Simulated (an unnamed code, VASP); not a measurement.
# Cross-check of SnPHO3 between VASP and the unnamed code

Wanted: the spread between two codes on one cell, functional and k mesh. The cell is taken from a series of runs on this material, whose earlier steps may have relaxed, scaled, displaced or heated it; both programs get it as it stands.

Program: the unnamed code. Level of theory: plane waves, with VASP 6.6.1 beside it; PBEsol. Results are calculated unless marked as measured.

## Step 1: The structure

Symmetry: Cc, No. 9, monoclinic system. Conventional cell: a = 7.076 Å, b = 12.347 Å, c = 4.682 Å, α = 90.00°, β = 120.93°, γ = 90.00°. Sn has 3 O at 2.17 to 2.24 Å nearest. Nearest to H lie 1 P at 1.41 Å. Nearest to P lie 1 H at 1.41 Å and 3 O at 1.54 to 1.55 Å. O has 1 P at 1.54 Å and 1 Sn at 2.24 Å nearest. O has 1 P at 1.54 Å and 1 Sn at 2.17 Å nearest. Nearest to O lie 1 P at 1.55 Å and 1 Sn at 2.19 Å. Farther neighbours and most contacts between anions are not listed.

Structure file:

```cif
data_structure
_symmetry_space_group_name_H-M 'P 1'
_symmetry_Int_Tables_number 1
_cell_length_a 7.1153
_cell_length_b 7.1153
_cell_length_c 4.6819
_cell_angle_alpha 104.807
_cell_angle_beta 104.807
_cell_angle_gamma 120.368
_cell_volume 175.43
loop_
_atom_site_label
_atom_site_type_symbol
_atom_site_fract_x
_atom_site_fract_y
_atom_site_fract_z
_atom_site_occupancy
Sn1 Sn 0.03463 0.75762 0.94131 1
Sn2 Sn 0.75762 0.03463 0.44131 1
H3 H 0.41254 0.30196 0.89693 1
H4 H 0.30196 0.41254 0.39693 1
P5 P 0.63862 0.36570 0.10893 1
P6 P 0.36570 0.63862 0.60893 1
O7 O 0.76269 0.60704 0.41906 1
O8 O 0.60704 0.76269 0.91906 1
O9 O 0.56563 0.14316 0.17399 1
O10 O 0.14316 0.56563 0.67399 1
O11 O 0.79227 0.39886 0.91665 1
O12 O 0.39886 0.79227 0.41665 1
```

## Step 2: VASP: G0W0 gap, PBEsol

Quasiparticle shifts depend on high empty states and on the cores, so they are the hardest test of two PAW sets.

Lines of VASP's logs that name or quote its potential files are left out.

The run reads the wave functions of an earlier VASP run, which isn't shown here.

File INCAR:

```
SYSTEM = SnPHO3
PREC = Accurate
ENCUT = 440
ISMEAR = 0
SIGMA = 0.01
LREAL = .FALSE.
GGA = PS
NBANDS = 440
ALGO = EVGW0
NELMGW = 1
ENCUTGW = 100
NOMEGA = 64
PRECFOCK = Fast
NBANDSGW = 48
LWAVE = .FALSE.
LCHARG = .FALSE.
```

File POSCAR:

```
SnPHO3
1.0
    3.5378500000     -6.1734000000      0.0000000000
    3.5378500000      6.1734000000      0.0000000000
   -2.4064519505      0.0000000000      4.0161146174
Sn H P O
2 2 2 6
Direct
    0.0346348397      0.7576168482      0.9413116492
    0.7576168482      0.0346348397      0.4413116492
    0.4125363365      0.3019608886      0.8969282820
    0.3019608886      0.4125363365      0.3969282820
    0.6386177545      0.3656956079      0.1089343280
    0.3656956079      0.6386177545      0.6089343280
    0.7626875130      0.6070401173      0.4190579079
    0.6070401173      0.7626875130      0.9190579079
    0.5656347291      0.1431609431      0.1739910490
    0.1431609431      0.5656347291      0.6739910490
    0.7922713772      0.3988630448      0.9166467840
    0.3988630448      0.7922713772      0.4166467840
```

File KPOINTS:

```
Automatic mesh
0
Gamma
2 2 4
0 0 0
```

Potentials, in the order of the species: Sn_d_GW, H_GW, P_GW and O_GW (PBE family, release 64).

Run with:

```
$ mpirun -np 8 vasp_std
```

Numbers of over 12 decimals in the logs are rounded to 6 here.

The program printed:

```text
[banner, memory and clock lines left out]
running    8 mpi-ranks, on    1 nodes
 distrk:  each k-point on    8 cores,    1 groups
 distr:  one band on    1 cores,    8 groups

 POSCAR found type information on POSCAR SnH P O
 POSCAR found :  4 types and      12 ions
|                                                                             |
|           W    W    AA    RRRRR   N    N  II  N    N   GGGG   !!!           |
|           W    W   A  A   R    R  NN   N  II  NN   N  G    G  !!!           |
|           W    W  A    A  R    R  N N  N  II  N N  N  G       !!!           |
|           W WW W  AAAAAA  RRRRR   N  N N  II  N  N N  G  GGG   !            |
|           WW  WW  A    A  R   R   N   NN  II  N   NN  G    G                |
|           W    W  A    A  R    R  N    N  II  N    N   GGGG   !!!           |
|                                                                             |
|     For optimal performance we recommend to set                             |
|       NCORE = 2 up to number-of-cores-per-socket                            |
|     NCORE specifies how many cores store one orbital (NPAR=cpu/NCORE).      |
|     This setting can greatly improve the performance of VASP for DFT.       |
|     The default, NCORE=1 might be grossly inefficient on modern             |
|     multi-core architectures or massively parallel machines. Do your        |
|     Unfortunately you need to use the default for GW and RPA                |
|     calculations (for HF NCORE is supported but not extensively tested      |
|     yet).                                                                   |
|                                                                             |

|                                                                             |
|               ----> ADVICE to this user running VASP <----                  |
|                                                                             |
|     You enforced a specific xc type in the INCAR file but a different       |
|     [... a line on the potential file left out ...]
|     I HOPE YOU KNOW WHAT YOU ARE DOING!                                     |
|                                                                             |

|                                                                             |
|           W    W    AA    RRRRR   N    N  II  N    N   GGGG   !!!           |
|           W    W   A  A   R    R  NN   N  II  NN   N  G    G  !!!           |
|           W    W  A    A  R    R  N N  N  II  N N  N  G       !!!           |
|           W WW W  AAAAAA  RRRRR   N  N N  II  N  N N  G  GGG   !            |
|           WW  WW  A    A  R   R   N   NN  II  N   NN  G    G                |
|           W    W  A    A  R    R  N    N  II  N    N   GGGG   !!!           |
|                                                                             |
|     The default for ENCUTGWSOFT is different in this version of VASP.       |
|     please manually set ENCUTGWSOFT =100 in the INCAR file.                 |
|                                                                             |

 LDA part: xc-table for (Slater+PW92), standard interpolation
 found WAVECAR, reading the header
 POSCAR, INCAR and KPOINTS ok, starting setup
 FFT: planning ... GRIDC
 FFT: planning ... GRID_SOFT
 FFT: planning ... GRID
 reading WAVECAR
 the WAVECAR file was read successfully
 initial charge from wavefunction

 The Fermi energy was updated, please check that it is located mid-gap
 values below the HOMO (VB) or above the LUMO (CB) will cause erroneous energies
 E-fermi :   3.4509

 calculate exact exchange contribution
 the WAVEDER file was read successfully
energies w=
    0.000    0.000    0.986    0.000    1.969    0.000    2.948    0.000
    3.921    0.000    4.887    0.000    5.843    0.000    6.789    0.000
    7.723    0.000    8.646    0.000    9.556    0.000   10.455    0.000
   11.341    0.000   12.215    0.000   13.079    0.000   13.932    0.000
   14.776    0.000   15.613    0.000   16.442    0.000   17.266    0.000
   18.086    0.000   18.904    0.000   19.721    0.000   20.539    0.000
   21.359    0.000   22.184    0.000   23.016    0.000   23.856    0.000
   24.707    0.000   25.572    0.000   26.453    0.000   27.353    0.000
   28.275    0.000   29.222    0.000   30.199    0.000   31.209    0.000
   32.256    0.000   33.347    0.000   34.487    0.000   35.682    0.000
   36.941    0.000   38.270    0.000   39.682    0.000   41.187    0.000
   42.799    0.000   44.533    0.000   46.409    0.000   48.450    0.000
   50.683    0.000   53.142    0.000   55.867    0.000   58.910    0.000
   62.334    0.000   66.223    0.000   70.682    0.000   75.852    0.000
   81.921    0.000   89.151    0.000   97.909    0.000  108.737    0.000
  122.459    0.000  140.401    0.000  164.832    0.000  200.000    0.000
 responsefunction array rank=     408
 LDA part: xc-table for (Slater+PW92), standard interpolation

 allocating   8 responsefunctions rank=   408
 shmem allocating  64 responsefunctions rank=   408
 response function shared by NCSHMEM nodes    1
 Doing            8  frequencies on each core in blocks of           64
NQ=   1    0.0000    0.0000    0.0000,
|.........|.........|.........|.........|.........|.........|.........|.........
 performed        868000 updates of chi_q(r,r)
 total number of BLAS operations       1051.97 Gflops
NQ=   2    0.5000    0.0000    0.0000,
|.........|.........|.........|.........|.........|.........|.........|.........
 performed       1863000 updates of chi_q(r,r)
 total number of BLAS operations       2313.77 Gflops
NQ=   3    0.5000    0.5000    0.0000,
|.........|.........|.........|.........|.........|.........|.........|.........
 performed       2731000 updates of chi_q(r,r)
 total number of BLAS operations       3414.99 Gflops
NQ=   4    0.0000    0.0000    0.2500,
|.........|.........|.........|.........|.........|.........|.........|.........
 performed       3726000 updates of chi_q(r,r)
 total number of BLAS operations       4670.45 Gflops
NQ=   5    0.5000    0.0000    0.2500,
|.........|.........|.........|.........|.........|.........|.........|.........
 performed       4890000 updates of chi_q(r,r)
 total number of BLAS operations       6138.95 Gflops
NQ=   6    0.5000    0.5000    0.2500,
|.........|.........|.........|.........|.........|.........|.........|.........
 performed       5885000 updates of chi_q(r,r)
 total number of BLAS operations       7413.47 Gflops
NQ=   7    0.0000    0.0000    0.5000,
|.........|.........|.........|.........|.........|.........|.........|.........
 performed       6753000 updates of chi_q(r,r)
 total number of BLAS operations       8548.13 Gflops
NQ=   8    0.5000    0.0000    0.5000,
|.........|.........|.........|.........|.........|.........|.........|.........
 performed       7748000 updates of chi_q(r,r)
 total number of BLAS operations       9848.26 Gflops
NQ=   9    0.5000    0.5000    0.5000,
|.........|.........|.........|.........|.........|.........|.........|.........
 performed       8616000 updates of chi_q(r,r)
 total number of BLAS operations      10938.44 Gflops
 resolving degeneracies of screened two electron integrals

 calculate QP shifts <psi_nk| G(iteration)W_0 |psi_nk>: iteration 1
 entering main loop
```

From OUTCAR (step 2):

```text
ion  position               nearest neighbor table
   1  0.035  0.758  0.941-  10 2.17  11 2.19   7 2.24
   2  0.758  0.035  0.441-   9 2.17  12 2.19   8 2.24
   3  0.413  0.302  0.897-   5 1.41
   4  0.302  0.413  0.397-   6 1.41
   5  0.639  0.366  0.109-   3 1.41   9 1.54   7 1.54  11 1.55
   6  0.366  0.639  0.609-   4 1.41  10 1.54   8 1.54  12 1.55
   7  0.763  0.607  0.419-   5 1.54   1 2.24
   8  0.607  0.763  0.919-   6 1.54   2 2.24
   9  0.566  0.143  0.174-   5 1.54   2 2.17
  10  0.143  0.566  0.674-   6 1.54   1 2.17
  11  0.792  0.399  0.917-   5 1.55   1 2.19
  12  0.399  0.792  0.417-   6 1.55   2 2.19

  LATTYP: Found a base centered monoclinic cell.
 ALAT       =     7.0757000000
 B/A-ratio  =     1.7449580960
 C/A-ratio  =     0.6616871829
 COS(beta)  =    -0.5139904634

 Subroutine GETGRP returns: Found  2 space group operations
 (whereof  1 operations were pure point group operations)

The static configuration has the point symmetry C_1 .
 The point group associated with its full space group is C_1h.

 Found      9 irreducible k-points:

   k-points           NKPTS =      9   k-points in BZ     NKDIM =     16   number of bands    NBANDS=    440

   dimension x,y,z NGX =    50 NGY =   50 NGZ =   32
   dimension x,y,z NGXF=   100 NGYF=  100 NGZF=   64

   ENCUT  =  440.0 eV  32.34 Ry    5.69 a.u.  12.17 12.17  8.01*2*pi/ulx,y,z

   NELECT =      76.0000    total number of electrons

  energy-cutoff  :      440.00
  volume of cell :      175.43
      direct lattice vectors                 reciprocal lattice vectors
     3.537850000 -6.173400000  0.000000000     0.141328773 -0.080992646  0.084684063
     3.537850000  6.173400000  0.000000000     0.141328773  0.080992646  0.084684063
    -2.406451951  0.000000000  4.016114617     0.000000000  0.000000000  0.248996878

 k-points in reciprocal lattice and weights: Automatic mesh
   0.00000000  0.00000000  0.00000000       0.062
   0.50000000  0.00000000  0.00000000       0.125
   0.50000000  0.50000000  0.00000000       0.062
   0.00000000  0.00000000  0.25000000       0.125
   0.50000000  0.00000000  0.25000000       0.250
   0.50000000  0.50000000  0.25000000       0.125
   0.00000000  0.00000000  0.50000000       0.062
   0.50000000  0.00000000  0.50000000       0.125
   0.50000000  0.50000000  0.50000000       0.062

 E-fermi :   3.4509

 QP shifts <psi_nk| G(iteration)W_0 |psi_nk>: iteration 1
 for sc-GW calculations column KS-energies equals QP-energies in previous step
 and V_xc(KS)=  KS-energies - (<T + V_ion + V_H > + <T+V_H+V_ion>^1  + <V_x>^1)
 k-point   1 :       0.0000    0.0000    0.0000
  band No.  KS-energies  QP-energies   sigma(KS)   V_xc(KS)     V^pw_x(r,r')   Z            occupation Imag(sigma)
    ...
     35      -0.0247      -1.0770     -19.2991     -17.9078     -23.2151       0.7563       2.0000       0.1608
     36       0.0412      -0.9314     -19.9319     -18.6260     -24.3486       0.7448       2.0000       0.1774
     37       0.8927      -0.1088     -17.5002     -16.2061     -20.2212       0.7739       2.0000       0.1242
     38       1.6950       0.8598     -16.4240     -15.3620     -18.2436       0.7864       2.0000       0.0958
     39       5.3836       6.2636      -9.2938     -10.3796      -5.9584       0.8105       0.0000      -0.1128
     40       6.6344       7.7181     -10.9467     -12.3092      -7.5826       0.7954       0.0000      -0.1262
     41       6.7057       7.6635      -8.8665     -10.0563      -5.2317       0.8050       0.0000      -0.1318
     42       6.9015       7.9746     -10.3967     -11.7470      -6.9181       0.7947       0.0000      -0.1337
    ...

 k-point   2 :       0.5000    0.0000    0.0000
  band No.  KS-energies  QP-energies   sigma(KS)   V_xc(KS)     V^pw_x(r,r')   Z            occupation Imag(sigma)
    ...
     35      -0.0853      -1.1394     -19.4712     -18.0687     -23.6106       0.7515       2.0000       0.1699
     36       0.0593      -0.9035     -20.0881     -18.7961     -24.5166       0.7452       2.0000       0.1774
     37       0.8085      -0.1419     -16.3255     -15.1034     -18.7201       0.7777       2.0000       0.1182
     38       1.4504       0.5597     -16.4689     -15.3349     -18.4597       0.7854       2.0000       0.1015
     39       5.9313       6.9089     -10.0639     -11.2790      -6.6231       0.8046       0.0000      -0.1177
     40       6.1725       7.1330      -9.9455     -11.1395      -6.5041       0.8044       0.0000      -0.1216
     41       6.5888       7.6199      -9.9440     -11.2364      -6.4543       0.7979       0.0000      -0.1310
     42       7.1497       8.2347      -9.9052     -11.2617      -6.2399       0.7999       0.0000      -0.1359
    ...

 k-point   3 :       0.5000    0.5000    0.0000
  band No.  KS-energies  QP-energies   sigma(KS)   V_xc(KS)     V^pw_x(r,r')   Z            occupation Imag(sigma)
    ...
     35       0.0081      -0.9659     -19.9410     -18.6400     -24.1940       0.7487       2.0000       0.1709
     36       0.0223      -0.9456     -20.0568     -18.7554     -24.5294       0.7437       2.0000       0.1800
     37       0.9719       0.0367     -15.8995     -14.7051     -17.9707       0.7830       2.0000       0.1088
     38       0.9978      -0.0213     -16.0695     -14.7731     -18.0894       0.7860       2.0000       0.1077
     39       5.7474       6.6712      -9.0601     -10.2061      -5.6267       0.8061       0.0000      -0.1187
     40       6.0874       7.0594     -10.3146     -11.5209      -7.0053       0.8057       0.0000      -0.1153
     41       6.6167       7.6743     -10.6667     -11.9915      -7.2222       0.7983       0.0000      -0.1257
     42       6.7856       7.8542     -10.5009     -11.8361      -6.9711       0.8003       0.0000      -0.1253
    ...

 k-point   4 :       0.0000    0.0000    0.2500
  band No.  KS-energies  QP-energies   sigma(KS)   V_xc(KS)     V^pw_x(r,r')   Z            occupation Imag(sigma)
    ...
     35      -0.0793      -1.1180     -19.3183     -17.9359     -23.3749       0.7513       2.0000       0.1694
     36       0.2956      -0.6541     -19.5939     -18.3288     -23.7305       0.7507       2.0000       0.1667
     37       0.7079      -0.2860     -17.2226     -15.9343     -19.9557       0.7715       2.0000       0.1279
     38       1.4113       0.5333     -16.4835     -15.3639     -18.4804       0.7841       2.0000       0.1028
     39       5.3804       6.2828      -9.5866     -10.7024      -6.2496       0.8088       0.0000      -0.1135
     40       6.0416       6.9223      -9.3836     -10.4828      -6.1104       0.8013       0.0000      -0.1232
     41       6.6786       7.7431     -10.2140     -11.5456      -6.7225       0.7994       0.0000      -0.1274
     42       7.2673       8.3808     -10.6495     -12.0453      -7.1641       0.7978       0.0000      -0.1299
    ...

[... 4 further parts left out ...]
```

(Part 1 of 2 ends here.)

[Lines on the potential files, build, host, timing and source positions are cut from VASP's logs without a mark.]

[Logs are printed without paths, hosts, clocks, repeated set-up lines and the standing remarks that a program may print on its own settings, such as how far it seeks lower states.]

[Hosts, paths, dates, database ids (printed as entryN), source tags and the programs' standing remarks are cut or masked in the printed files.]

[VASP runs that did not converge can be left out without a line of their own.]
